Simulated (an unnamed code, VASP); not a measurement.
# Cross-check of LaP12Ru4 between VASP and the unnamed code, part 2 of 2

One calculation is typed for both programs; each brings its own data sets. How far apart do they land? The cell is taken from a series of runs on this material, whose earlier steps may have relaxed, scaled, displaced or heated it; both programs get it as it stands.

VASP 6.6.1 and the unnamed code.

So far: Set-up; the unnamed code: relaxation of cell and atoms, BLYP with D3(BJ).

## (3) VASP: relaxation of cell and atoms, BLYP with D3(BJ)

Level of this step: BLYP with D3(BJ); plane waves and PAW (La, P, Ru_pv) (VASP).

The same cell, functional (in two slightly different forms), mesh and smearing now go to VASP, with its own data sets.

Lines of VASP's logs that name or quote its potential files are left out.

The input, INCAR:

```
SYSTEM = LaP12Ru4
PREC = Accurate
ENCUT = 500
EDIFF = 1E-07
NELM = 200
ISMEAR = 0
SIGMA = 0.1
LREAL = .FALSE.
ALGO = Normal
GGA = B5
ALDAX = 1
AGGAX = 1
AGGAC = 1
ALDAC = 0
IVDW = 12
VDW_S6 = 1
VDW_S8 = 2.6996
VDW_A1 = 0.4298
VDW_A2 = 4.2359
NBANDS = 80
LASPH = .TRUE.
LORBIT = 11
LWAVE = .FALSE.
LCHARG = .FALSE.
ISIF = 3
IBRION = 2
NSW = 80
EDIFFG = -0.005
GGA_COMPAT = .FALSE.
NELMIN = 4
LMAXMIX = 6
KPAR = 4
```

The input, POSCAR:

```
LaP12Ru4
1.0
   -4.0398260000      4.0398260000      4.0398260000
    4.0398260000     -4.0398260000      4.0398260000
    4.0398260000      4.0398260000     -4.0398260000
La P Ru
1 12 4
Direct
    0.0000000000      0.0000000000      0.0000000000
    0.8563330450      0.6414231702      0.4977562152
    0.8563330450      0.3585768298      0.2149098748
    0.1436669550      0.6414231702      0.7850901252
    0.3585768298      0.5022437848      0.1436669550
    0.5022437848      0.1436669550      0.3585768298
    0.1436669550      0.3585768298      0.5022437848
    0.6414231702      0.7850901252      0.1436669550
    0.2149098748      0.8563330450      0.3585768298
    0.6414231702      0.4977562152      0.8563330450
    0.7850901252      0.1436669550      0.6414231702
    0.3585768298      0.2149098748      0.8563330450
    0.4977562152      0.8563330450      0.6414231702
    0.0000000000      0.0000000000      0.5000000000
    0.0000000000      0.5000000000      0.0000000000
    0.5000000000      0.0000000000      0.0000000000
    0.5000000000      0.5000000000      0.5000000000
```

The input, KPOINTS:

```
Automatic mesh
0
Gamma
6 6 6
0 0 0
```

PAW data sets: La, P and Ru_pv (PBE family, release 64).

Started as:

```console
$ mpirun -np 4 vasp_std
```

Numbers of over 12 decimals in the logs are rounded to 6 here.

What it wrote:

```text
[banner, memory and clock lines left out]
running    4 mpi-ranks, on    1 nodes
 distrk:  each k-point on    1 cores,    4 groups
 distr:  one band on    1 cores,    1 groups

 POSCAR found type information on POSCAR LaP Ru
 POSCAR found :  3 types and      17 ions
|                                                                             |
|               ----> ADVICE to this user running VASP <----                  |
|                                                                             |
|     You have a (more or less) 'large supercell' and for larger cells it     |
|     might be more efficient to use real-space projection operators.         |
|     Therefore, try LREAL= Auto in the INCAR file.                           |
|     Mind: For very accurate calculation, you might also keep the            |
|     reciprocal projection scheme (i.e. LREAL=.FALSE.).                      |
|                                                                             |

|                                                                             |
|               ----> ADVICE to this user running VASP <----                  |
|                                                                             |
|     You enforced a specific xc type in the INCAR file but a different       |
|     [... a line on the potential file left out ...]
|     I HOPE YOU KNOW WHAT YOU ARE DOING!                                     |
|                                                                             |

 LDA part: xc-table for (Slater(with rela. corr.)+VWN5), standard interpolation
 POSCAR, INCAR and KPOINTS ok, starting setup
 FFT: planning ... GRIDC
 FFT: planning ... GRID_SOFT
 FFT: planning ... GRID
 WAVECAR not read
 entering main loop
       N       E                     dE             d eps       ncg     rms          rms(c)
DAV:   1     0.129993955096E+04    0.12999E+04   -0.58366E+04  3536   0.177E+03
DAV:   2     0.849401645807E+02   -0.12150E+04   -0.11359E+04  3112   0.455E+02
DAV:   3    -0.910631244409E+02   -0.17600E+03   -0.15947E+03  3744   0.143E+02
DAV:   4    -0.102868562468E+03   -0.11805E+02   -0.11558E+02  4408   0.392E+01
DAV:   5    -0.103509713559E+03   -0.64115E+00   -0.63662E+00  4464   0.761E+00    0.343E+01
DAV:   6    -0.102606095574E+03    0.90362E+00   -0.29032E+01  3784   0.217E+01    0.114E+01
DAV:   7    -0.101322672276E+03    0.12834E+01   -0.15166E+01  4000   0.176E+01    0.131E+01
DAV:   8    -0.101115001144E+03    0.20767E+00   -0.17663E+00  3632   0.585E+00    0.221E+00
DAV:   9    -0.101064743518E+03    0.50258E-01   -0.50350E-01  4248   0.278E+00    0.796E-01
DAV:  10    -0.101066212416E+03   -0.14689E-02   -0.45088E-02  3928   0.873E-01    0.273E-01
DAV:  11    -0.101066683053E+03   -0.47064E-03   -0.72124E-03  4720   0.455E-01    0.130E-01
DAV:  12    -0.101066533781E+03    0.14927E-03   -0.70089E-04  4600   0.168E-01    0.697E-02
DAV:  13    -0.101066555189E+03   -0.21408E-04   -0.38475E-04  5016   0.106E-01    0.259E-02
DAV:  14    -0.101066548965E+03    0.62240E-05   -0.70787E-05  4376   0.492E-02    0.100E-02
DAV:  15    -0.101066550139E+03   -0.11745E-05   -0.11229E-05  4472   0.116E-02    0.303E-03
DAV:  16    -0.101066549947E+03    0.19189E-06   -0.65483E-07  3720   0.405E-03    0.138E-03
DAV:  17    -0.101066549811E+03    0.13613E-06   -0.67819E-08  2288   0.112E-03    0.564E-04
DAV:  18    -0.101066549763E+03    0.48449E-07   -0.43610E-08  1928   0.137E-03
   1 F= -.12034212E+03 E0= -.12032933E+03  d E =-.120342E+03
[...]
2 F= -.12034067E+03 E0= -.12032808E+03  d E =0.145338E-02
[...]
3 F= -.12034747E+03 E0= -.12033477E+03  d E =-.534277E-02
[...]
4 F= -.12034812E+03 E0= -.12033548E+03  d E =-.657789E-03
[...]
5 F= -.12034815E+03 E0= -.12033552E+03  d E =-.683301E-03
[...]
6 F= -.12034815E+03 E0= -.12033552E+03  d E =-.683440E-03
 curvature:  -0.58 expect dE=-0.145E-04 dE for cont linesearch -0.350E-07
 ZBRENT: bracketing found
 ZBRENT: accuracy reached
 trial: gam= 0.02702 g(F)=  0.247E-04 g(S)=  0.404E-07 ort =-0.879E-05 (trialstep = 0.938E+00)
 search vector abs. value=  0.252E-04
 bond charge predicted
       N       E                     dE             d eps       ncg     rms          rms(c)
DAV:   1    -0.100958612987E+03   -0.68470E-03   -0.71989E-04  3120   0.725E-02    0.171E-02
DAV:   2    -0.100958619301E+03   -0.63136E-05   -0.73370E-05  4392   0.374E-02    0.637E-03
DAV:   3    -0.100958619061E+03    0.24015E-06   -0.29804E-06  3784   0.682E-03    0.386E-03
DAV:   4    -0.100958619043E+03    0.17368E-07   -0.62124E-07  3488   0.363E-03
   7 F= -.12034816E+03 E0= -.12033553E+03  d E =-.130991E-04
 trial-energy change:   -0.000013  1 .order   -0.000013   -0.000023   -0.000003
 step:   1.0542(harm=  1.0542)  dis= 0.00030  next Energy=  -120.348163 (dE=-0.129E-04)
 reached required accuracy - stopping structural energy minimisation
```

OUTCAR, selected parts (step 3):

```text
ion  position               nearest neighbor table
   1  0.000  0.000  0.000-   6 3.12   5 3.12   7 3.12   3 3.12   4 3.12   8 3.12   9 3.12  11 3.12
                            12 3.12   2 3.12  10 3.12  13 3.12  17 3.50  14 3.50  14 3.50  15 3.50
   2  0.856  0.641  0.498-   3 2.29   4 2.32  14 2.36  17 2.36   1 3.12
   3  0.856  0.359  0.215-   2 2.29   7 2.32  15 2.36  16 2.36   1 3.12
   4  0.144  0.641  0.785-   7 2.29   2 2.32  15 2.36  16 2.36   1 3.12
   5  0.359  0.502  0.144-   8 2.29  12 2.32  15 2.36  17 2.36   1 3.12
   6  0.502  0.144  0.359-  11 2.29   9 2.32  16 2.36  17 2.36   1 3.12
   7  0.144  0.359  0.502-   4 2.29   3 2.32  14 2.36  17 2.36   1 3.12
   8  0.641  0.785  0.144-   5 2.29  10 2.32  14 2.36  16 2.36   1 3.12
   9  0.215  0.856  0.359-  13 2.29   6 2.32  14 2.36  15 2.36   1 3.12
  10  0.641  0.498  0.856-  12 2.29   8 2.32  15 2.36  17 2.36   1 3.12
  11  0.785  0.144  0.641-   6 2.29  13 2.32  14 2.36  15 2.36   1 3.12
  12  0.359  0.215  0.856-  10 2.29   5 2.32  14 2.36  16 2.36   1 3.12
  13  0.498  0.856  0.641-   9 2.29  11 2.32  16 2.36  17 2.36   1 3.12
  14  0.000  0.000  0.500-   2 2.36   7 2.36   8 2.36  12 2.36  11 2.36   9 2.36   1 3.50   1 3.50

  LATTYP: Found a body centered cubic cell.
 ALAT       =     8.0796520000

 Subroutine GETGRP returns: Found 24 space group operations
 (whereof 24 operations were pure point group operations)

The static configuration has the point symmetry T_h .

 Found     18 irreducible k-points:

   k-points           NKPTS =     18   k-points in BZ     NKDIM =     18   number of bands    NBANDS=     80

   dimension x,y,z NGX =    54 NGY =   54 NGZ =   54
   dimension x,y,z NGXF=   108 NGYF=  108 NGZF=  108

   ENCUT  =  500.0 eV  36.75 Ry    6.06 a.u.  12.76 12.76 12.76*2*pi/ulx,y,z

   NELECT =     127.0000    total number of electrons

 k-points in reciprocal lattice and weights: Automatic mesh
   0.00000000  0.00000000  0.00000000       0.005
   0.16666667  0.00000000  0.00000000       0.056
   0.33333333  0.00000000  0.00000000       0.056
   0.50000000  0.00000000  0.00000000       0.028
   0.16666667  0.16666667  0.00000000       0.111
   0.33333333  0.16666667  0.00000000       0.111
   0.50000000  0.00000000 -0.33333333       0.111
   0.33333333  0.33333333  0.00000000       0.037
   0.16666667  0.16666667  0.16666667       0.037
[...]
0.50000000  0.50000000  0.33333333       0.056
   0.50000000  0.50000000  0.50000000       0.005

 Edisp (eV)  -19.39022

 average (electrostatic) potential at core
       1 -93.8968       2 -78.9808       3 -78.9808       4 -78.9808       5 -78.9808
       6 -78.9808       7 -78.9808       8 -78.9808       9 -78.9808      10 -78.9808
      11 -78.9808      12 -78.9808      13 -78.9808      14 -69.2546      15 -69.2546
      16 -69.2546      17 -69.2546

 E-fermi :   9.9354

 k-point     1 :       0.0000    0.0000    0.0000
  band No.  band energies     occupation
    ...
     57       8.8656      2.00000
     58       8.8656      2.00000
     59       9.2610      2.00000
     60       9.2610      2.00000
     61       9.7625      1.98551
     62      10.0408      0.13592
     63      10.0408      0.13592
     64      11.1948      0.00000
     65      11.2703      0.00000
     66      11.2703      0.00000
    ...

 k-point     2 :       0.1667    0.0000    0.0000
  band No.  band energies     occupation
    ...
     59       9.1562      2.00000
     60       9.2034      2.00000
     61       9.5773      2.00000
     62       9.5854      2.00000
     63       9.7315      1.99607
     64      10.7548      0.00000
     65      11.2987      0.00000
     66      11.3244      0.00000
     67      11.6772      0.00000
     68      11.6930      0.00000
    ...

 k-point     3 :       0.3333    0.0000    0.0000
  band No.  band energies     occupation
    ...
     59       9.1929      2.00000
     60       9.2403      2.00000
     61       9.2868      2.00000
     62       9.3433      2.00000
     63       9.4483      2.00000
     64      10.0935      0.02533
     65      11.2282      0.00000
     66      11.3724      0.00000
     67      11.5985      0.00000
     68      11.8698      0.00000
    ...

 Edisp (eV)  -19.38954

  Total      -0.00584    -0.00584    -0.00584     0.00000     0.00000    -0.00000
  in kB      -0.03570    -0.03570    -0.03570     0.00000     0.00000    -0.00000
  external pressure =       -0.04 kB  Pullay stress =        0.00 kB

  energy-cutoff  :      500.00
  volume of cell :      262.19
      direct lattice vectors                 reciprocal lattice vectors
    -4.031991887  4.031991887  4.031991887     0.000000000  0.124008186  0.124008186
     4.031991887 -4.031991887  4.031991887     0.124008186  0.000000000  0.124008186
     4.031991887  4.031991887 -4.031991887     0.124008186  0.124008186  0.000000000

 POSITION                                       TOTAL-FORCE (eV/Angst)
 -----------------------------------------------------------------------------------
      0.00000      0.00000     -0.00000        -0.000000     -0.000000      0.000000
      1.13972      2.87741      4.03199         0.000880     -0.000113      0.000000
     -1.13972      2.87741      4.03199        -0.000880     -0.000113      0.000000
      5.17171      1.15458      0.00000         0.000880      0.000113      0.000000
      1.15458      0.00000      2.89228         0.000113     -0.000000     -0.000880
      0.00000      2.89228      1.15458        -0.000000     -0.000880      0.000113
      2.89228      1.15458      0.00000        -0.000880      0.000113      0.000000
      1.15458      0.00000      5.17171         0.000113      0.000000      0.000880
      4.03199     -1.13972      2.87741        -0.000000     -0.000880     -0.000113
      2.87741      4.03199      1.13972        -0.000113     -0.000000      0.000880
      0.00000      5.17171      1.15458        -0.000000      0.000880      0.000113
      2.87741      4.03199     -1.13972        -0.000113     -0.000000     -0.000880
      4.03199      1.13972      2.87741        -0.000000      0.000880     -0.000113
      2.01600      2.01600     -2.01600        -0.000000     -0.000000      0.000000
      2.01600     -2.01600      2.01600        -0.000000     -0.000000      0.000000
     -2.01600      2.01600      2.01600        -0.000000     -0.000000      0.000000
      2.01600      2.01600      2.01600        -0.000000     -0.000000      0.000000
 -----------------------------------------------------------------------------------
    total drift:                                0.000000      0.000000     -0.000000

  FREE ENERGIE OF THE ION-ELECTRON SYSTEM (eV)
  ---------------------------------------------------
  free  energy   TOTEN  =      -120.3481631943 eV

  energy  without entropy=     -120.3229031022  energy(sigma->0) =     -120.33553315

 reached required accuracy - stopping structural energy minimisation

 total charge
# of ion       s       p       d       f       tot
--------------------------------------------------
    1        1.995   5.664   0.681   0.243   8.583
    2        1.050   1.439   0.000   0.000   2.490
    3        1.050   1.439   0.000   0.000   2.490
    4        1.050   1.439   0.000   0.000   2.490
    5        1.050   1.439   0.000   0.000   2.490
    6        1.050   1.439   0.000   0.000   2.490
    7        1.050   1.439   0.000   0.000   2.490
    8        1.050   1.439   0.000   0.000   2.490
    9        1.050   1.439   0.000   0.000   2.490
   10        1.050   1.439   0.000   0.000   2.490
   11        1.050   1.439   0.000   0.000   2.490
   12        1.050   1.439   0.000   0.000   2.490
   13        1.050   1.439   0.000   0.000   2.490
   14        0.364   6.358   6.208   0.000  12.930
   15        0.364   6.358   6.208   0.000  12.930
   16        0.364   6.358   6.208   0.000  12.930
   17        0.364   6.358   6.208   0.000  12.930
--------------------------------------------------
tot         16.056  48.367  25.514   0.243  90.180

[... 3 further parts left out ...]
```

## (4) Comparison

Known differences besides the potentials themselves: the data sets hold 135 valence electrons in the unnamed code (on its default PAW (the set named soft_2) files) and 127 in VASP; the cutoff is 420 eV in the unnamed code and 500 eV in VASP; the unnamed code makes its cores anew for this functional, VASP keeps those of its PBE data sets; VASP's log shows a relativistic correction to its local exchange, the unnamed code's none; the unnamed code adds a Pulay correction to the stress that steers its cell, VASP none. Total energies have different zeros and are not compared.

Compared:

```
                                         quantity  unnamed   VASP  difference
                                      volume (Å³)  261.95  262.19     -0.09 %
edge a after relaxation, in the typed setting (Å)   6.981   6.984     -0.03 %
```

## (5) What came out

| Quantity | Value |
| --- | --- |
| difference in volume (relaxation of cell and atoms, BLYP with D3(BJ)) | -0.094 % |

In words: The difference in volume is -0.094 % (relaxation of cell and atoms, BLYP with D3(BJ)), within the 1.2 % picked in this series as the mark of a large difference, as far as the stopping tolerances let one tell. The data sets hold unlike numbers of valence electrons (135 in the unnamed code and 127 in VASP), so part of the differences may come from the potentials. 2 further pairs of this series are not shown here. How closely two codes agree says nothing of how well the functional describes the real material.

[Lines on the potential files, build, host, timing and source positions are cut from VASP's logs without a mark.]

[Logs are printed without paths, hosts, clocks, repeated set-up lines and the standing remarks that a program may print on its own settings, such as how far it seeks lower states.]

[Hosts, paths, dates, database ids (printed as entryN), source tags and the programs' standing remarks are cut or masked in the printed files.]

[VASP runs that did not converge can be left out without a line of their own.]
